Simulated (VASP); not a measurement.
**NiSb (Breithauptite): molecular dynamics**

Wanted: temperature, pressure and structure of NiSb (Breithauptite) along a short trajectory. The start is a cell from a database of measured crystal structures.

Calculated with VASP 6.6.1; PBE, spin-polarised from a ferromagnetic start; plane waves and PAW (Sb, Ni).

Most raw output is cut from this account.

The database entry behind the starting cell differs from later determinations by our own check (c about 0.3 % short), so it need not match the best structure at ambient conditions.

## (1) Set-up

It takes space group P6_3/mmc (No. 194, hexagonal). The conventional cell has a = 3.928 Å, b = 3.928 Å, c = 5.120 Å, α = 90.00°, β = 90.00°, γ = 120.00°. Nearest to Sb lie 6 Ni at 2.60 Å. Nearest to Ni lie 2 Ni at 2.56 Å and 6 Sb at 2.60 Å. Farther neighbours are not listed.

## (2) Relax the host

First cell and atoms are relaxed at a raised cutoff, so that later runs start from this functional's own cell.

The input, INCAR:

```
SYSTEM = NiSb
PREC = Accurate
ENCUT = 360
EDIFF = 1E-06
NELM = 120
ISMEAR = 0
SIGMA = 0.1
LREAL = .FALSE.
ALGO = Normal
GGA = PE
NBANDS = 25
ISPIN = 2
MAGMOM = 0 0 1 1
LASPH = .TRUE.
LMAXMIX = 4
LORBIT = 11
LWAVE = .FALSE.
LCHARG = .FALSE.
KPAR = 4
IBRION = 2
NSW = 40
ISIF = 3
EDIFFG = -0.02
POTIM = 0.4
```

The input, POSCAR:

```
NiSb
1.0
    3.9280000000      0.0000000000      0.0000000000
   -1.9640000000      3.4017477861      0.0000000000
    0.0000000000      0.0000000000      5.1200000000
Sb Ni
2 2
Direct
    0.6666666667      0.3333333333      0.7500000000
    0.3333333333      0.6666666667      0.2500000000
    0.0000000000      0.0000000000      0.5000000000
    0.0000000000      0.0000000000      0.0000000000
```

The input, KPOINTS:

```
Automatic mesh
0
Gamma
6 6 4
0 0 0
```

The projector-augmented-wave data sets are Sb and Ni (PBE family, release 64).

Run with:

```console
> mpirun -np 4 vasp_std
```

It took 24 s on 4 MPI ranks of AMD EPYC 9R45, shared host; peak memory 0.64 GiB.

The moments of the start collapse, so the state is non-magnetic; other starts or orders were not tried. The k-mesh is coarse for a metal. The run keeps the 24 symmetry operations of its start, so it cannot find a distortion of lower symmetry.

The steps of the relaxation:

```tsv
step	energy less that of the first step (eV)	largest force (eV/Å)	pressure (GPa)	volume (Å³)
1	0.0000	0.0000	3.69	68.41
2	-0.0174	0.0000	-1.83	71.58
3	-0.0228	0.0000	0.13	70.49
4	-0.0228	0.0000	-0.10	70.57
5	-0.0230	0.0000	-0.09	70.57
```

```tsv
conventional cell, symmetrised	before	after	change
a (Å)	3.928	3.965	+0.9 %
b (Å)	3.928	3.965	+0.9 %
c (Å)	5.120	5.184	+1.3 %
volume (Å³/atom)	17.10	17.64	+3.2 %
```

The relaxed structure:

```cif
data_structure
_symmetry_space_group_name_H-M 'P 1'
_symmetry_Int_Tables_number 1
_cell_length_a 3.9647
_cell_length_b 3.9647
_cell_length_c 5.1841
_cell_angle_alpha 90.000
_cell_angle_beta 90.000
_cell_angle_gamma 120.000
_cell_volume 70.57
loop_
_atom_site_label
_atom_site_type_symbol
_atom_site_fract_x
_atom_site_fract_y
_atom_site_fract_z
_atom_site_occupancy
Sb1 Sb 0.66667 0.33333 0.75000 1
Sb2 Sb 0.33333 0.66667 0.25000 1
Ni3 Ni 0.00000 0.00000 0.50000 1
Ni4 Ni 0.00000 0.00000 0.00000 1
```

Numbers from this step:

```
electronic cycles       : 44
electrons               : 30
free energy (TOTEN)     : -20.30 eV
energy at zero smearing : -20.29 eV
Fermi energy            : 9.660 eV
metallic                : yes
```

The spin moment in the PAW sphere vanishes on all atoms.

The run ended after 5 ionic steps, 0.023 eV below its first step, once forces and stress met EDIFFG = -0.02.

## (3) Molecular dynamics

System of this step: NiSb (Breithauptite). The structure is hexagonal, space group P6_3/mmc (No. 194). The conventional cell has a = 3.965 Å, b = 3.965 Å, c = 5.184 Å, α = 90.00°, β = 90.00°, γ = 120.00°. Nearest to Sb lie 6 Ni at 2.63 Å. Nearest to Ni lie 2 Ni at 2.59 Å and 6 Sb at 2.63 Å. Farther neighbours are not listed.

Few k-points, a looser threshold and, at fixed cell, a modest cutoff make many steps affordable, at some cost in the accuracy of forces and more in that of pressure. The electronic smearing is set to the highest ionic temperature of the stage, and to no less than 300 K.

The input, INCAR:

```
SYSTEM = NiSb
PREC = Normal
ENCUT = 230
EDIFF = 1E-04
NELM = 120
ISMEAR = -1
SIGMA = 0.112
LREAL = Auto
ALGO = Fast
GGA = PE
NBANDS = 144
ISPIN = 2
MAGMOM = 0 0 0 0 0 0 0 0 0 0 0 0 0 0 0 0 1 1 1 1 1 1 1 1 1 1 1 1 1 1 1 1
LASPH = .TRUE.
LMAXMIX = 4
LWAVE = .FALSE.
LCHARG = .FALSE.
KPAR = 4
IBRION = 0
NSW = 180
POTIM = 2
TEBEG = 300
TEEND = 1300
ISYM = 0
ISIF = 2
NELMIN = 4
MAXMIX = 40
NBLOCK = 5
RANDOM_SEED = 456605 0 0
NWRITE = 1
MDALGO = 0
SMASS = -1
```

The input, POSCAR:

```
NiSb
1.0
    7.9294420258      0.0000000000      0.0000000000
   -3.9647210130      6.8670982324      0.0000000000
    0.0000000000      0.0000000000     10.3681126792
Sb Ni
16 16
Direct
    0.3333333334      0.1666666666      0.3750000000
    0.3333333334      0.1666666666      0.8750000000
    0.3333333334      0.6666666667      0.3750000000
    0.3333333334      0.6666666667      0.8750000000
    0.8333333333      0.1666666666      0.3750000000
    0.8333333333      0.1666666666      0.8750000000
    0.8333333334      0.6666666667      0.3750000000
    0.8333333334      0.6666666667      0.8750000000
    0.1666666666      0.3333333334      0.1250000000
    0.1666666666      0.3333333334      0.6250000000
    0.1666666667      0.8333333334      0.1250000000
    0.1666666667      0.8333333334      0.6250000000
    0.6666666667      0.3333333334      0.1250000000
    0.6666666667      0.3333333334      0.6250000000
    0.6666666667      0.8333333334      0.1250000000
    0.6666666667      0.8333333334      0.6250000000
    0.0000000000      0.0000000000      0.2500000000
    0.0000000000      0.0000000000      0.7500000000
    0.0000000000      0.5000000000      0.2500000000
    0.0000000000      0.5000000000      0.7500000000
    0.5000000000      0.0000000000      0.2500000000
    0.5000000000      0.0000000000      0.7500000000
    0.5000000000      0.5000000000      0.2500000000
    0.5000000000      0.5000000000      0.7500000000
    0.0000000000      0.0000000000      0.0000000000
    0.0000000000      0.0000000000      0.5000000000
    0.0000000000      0.5000000000      0.0000000000
    0.0000000000      0.5000000000      0.5000000000
    0.5000000000      0.0000000000      0.0000000000
    0.5000000000      0.0000000000      0.5000000000
    0.5000000000      0.5000000000      0.0000000000
    0.5000000000      0.5000000000      0.5000000000
```

The input, KPOINTS:

```
Automatic mesh
0
Gamma
2 2 2
0 0 0
```

Run with:

```console
> mpirun -np 4 vasp_std
```

Run time: 46 min. Hardware: 4 MPI ranks; peak memory 3.1 GiB.

The magnetic state follows from one typed start and may not be the lowest.

Rows from the run:

```tsv
time (fs)	T (K)	potential (meV/atom)
2.0	306	0.0
26.0	325	15.6
50.0	318	51.2
74.0	487	78.2
98.0	496	102.7
122.0	639	133.2
146.0	691	143.1
170.0	752	143.4
192.0	833	146.8
216.0	908	145.0
240.0	1049	111.2
264.0	1030	91.0
288.0	1041	104.2
312.0	1167	115.4
336.0	1228	115.8
360.0	1179	134.4
```

Mean square displacement at the end: Sb 0.057 Å², Ni 0.086 Å².

Positions (Å) and forces (eV/Å) at 360.0 fs:

```xyz
32
Lattice="7.929 0.000 0.000 -3.965 6.867 0.000 0.000 0.000 10.368" Properties=species:S:1:pos:R:3:forces:R:3 pbc="T T T"
Sb    2.234    1.318    3.843   -0.944   -0.330    0.532
Sb    1.918    0.854    9.026    0.495    0.291    0.293
Sb   -0.111    4.767    3.875    0.023   -1.151   -0.228
Sb    0.000    4.418    8.996    0.318    0.675   -0.060
Sb    5.711    1.208    3.928    2.580    0.817    1.194
Sb    6.002    1.384    8.985   -0.412   -1.188    0.323
Sb    3.859    4.834    3.997    0.121   -0.145   -0.927
Sb    3.860    4.420    9.200    0.619    0.287   -0.528
Sb   -0.068    2.334    1.414    0.350   -0.652   -0.013
Sb    0.042    2.408    6.561   -0.049   -0.406   -0.847
Sb   -1.761    5.788    1.502   -0.287   -0.486   -1.351
Sb   -2.240    5.712    6.394    1.467    0.125    1.001
Sb    3.985    2.119    1.150   -0.015    2.740   -1.294
Sb    3.866    2.195    6.431    0.360   -0.027    0.035
Sb    2.224    5.604    1.355   -1.220    0.050    0.138
Sb    1.980    5.580    6.449    0.102    1.306    1.161
Ni    0.372    0.044    2.543   -1.257    0.496    0.606
Ni    3.813    6.815    7.780    0.000   -0.018   -0.070
Ni   -1.996    3.550    2.623   -0.402   -0.402    0.181
Ni    5.878    3.438    7.403    0.050    0.089    1.936
Ni    4.127    0.326    2.505   -0.579   -3.186    0.723
Ni    0.085    6.813    7.754   -0.178   -0.157    0.935
Ni    1.977    3.439    2.618    0.037    0.469   -0.900
Ni    2.103    3.224    7.817   -0.641    0.341   -0.089
Ni    3.941    6.628    0.041    0.647    0.948   -0.498
Ni    0.302    0.323    5.191   -1.441    0.161   -0.847
Ni   -1.848    3.550    0.105   -0.759   -0.302   -0.455
Ni    5.666    3.578    5.080    0.432   -0.809   -0.484
Ni    0.164    6.549    0.088    0.077    0.586   -0.908
Ni   -0.067    6.690    5.361   -0.104    0.929   -0.652
Ni    1.845    3.132   10.319    0.348    0.193    0.433
Ni    1.838    3.692    5.013    0.253   -1.215    0.638
```

This step gave:

- electronic cycles: 736
- electrons: 240
- mean temperature over the second half: 1044 K
- mean potential energy over the second half: -4.932 eV/atom

Second half of the stage. The pair distribution g(r) by r; read off at these points:

```tsv
r (Å)	Sb-Sb	Sb-Ni	Ni-Ni
0.04	0	0	0
0.21	0	0	0
0.47	0	0	0
0.64	0	0	0
0.90	0	0	0
1.07	0	0	0
1.24	0	0	0
1.50	0	0	0
1.67	0	0	0
1.84	0	0	0
2.10	0	0	0
2.27	0	0.304	0.106
2.53	0	6.36	2.22
2.70	0	5.30	1.53
2.87	0.05	1.47	0.331
3.13	0.614	0.077	0
3.30	2.48	0.031	0.05
3.47	3.35	0	0.113
3.73	1.58	0	0.854
3.90	2.74	0.013	2.38
4.16	1.43	0.348	1.36
4.33	0.189	1.45	0.947
4.50	0.02	2.39	1.64
4.76	0.048	2.23	2.74
4.93	0.461	0.983	1.66
5.10	1.34	0.38	1.11
5.19	1.97	0.256	0.883
5.36	1.14	0.055	0.404
5.53	0.545	0.134	0.085
5.79	0.02	0.783	0
5.96	0.023	1.98	0.065
```

Beyond half the shortest lattice vector, 4.0 Å, g(r) counts periodic images.

From every step, with the plain mean of all displacements taken off; figures from the saved frames alone differ a little. The mean square displacement by time:

```tsv
time (fs)	Sb (Å²)	Ni (Å²)
20	0.0023	0.00545
40	0.0098	0.0203
60	0.0245	0.0402
80	0.0462	0.0577
100	0.0701	0.0719
120	0.0915	0.0857
140	0.104	0.0986
160	0.105	0.112
180	0.0958	0.125
200	0.0812	0.128
220	0.0657	0.112
240	0.0537	0.0805
260	0.0471	0.0539
280	0.0444	0.0407
300	0.043	0.0415
320	0.0424	0.0537
340	0.0462	0.0709
```

## (4) Summary of results

- stage 1 (rescale, 300 to 1300 K): mean temperature over the second half 1044 K

In words: Over the second half of the last stage the temperature averages 1044 K, against a target of 1300 K at its end. The stage lasts 358 fs, and over its second half the mean square displacements average 0.056 Å² for Sb and 0.077 Å² for Ni. In the last stage all atoms vibrate about fixed places. The run is short and the cell small, so averages carry sampling noise and a crystal can overheat past its melting point. Pair distances beyond half the cell's width count periodic images.

[Lines on the potential files, build, host, timing and source positions are cut from VASP's logs without a mark.]

[Logs are printed without paths, hosts, clocks, repeated set-up lines and the standing remarks that a program may print on its own settings, such as how far it seeks lower states.]

[Hosts, paths, dates, database ids (printed as entryN), source tags and the programs' standing remarks are cut or masked in the printed files.]

[Runs that stopped without an error message from VASP are left out.]
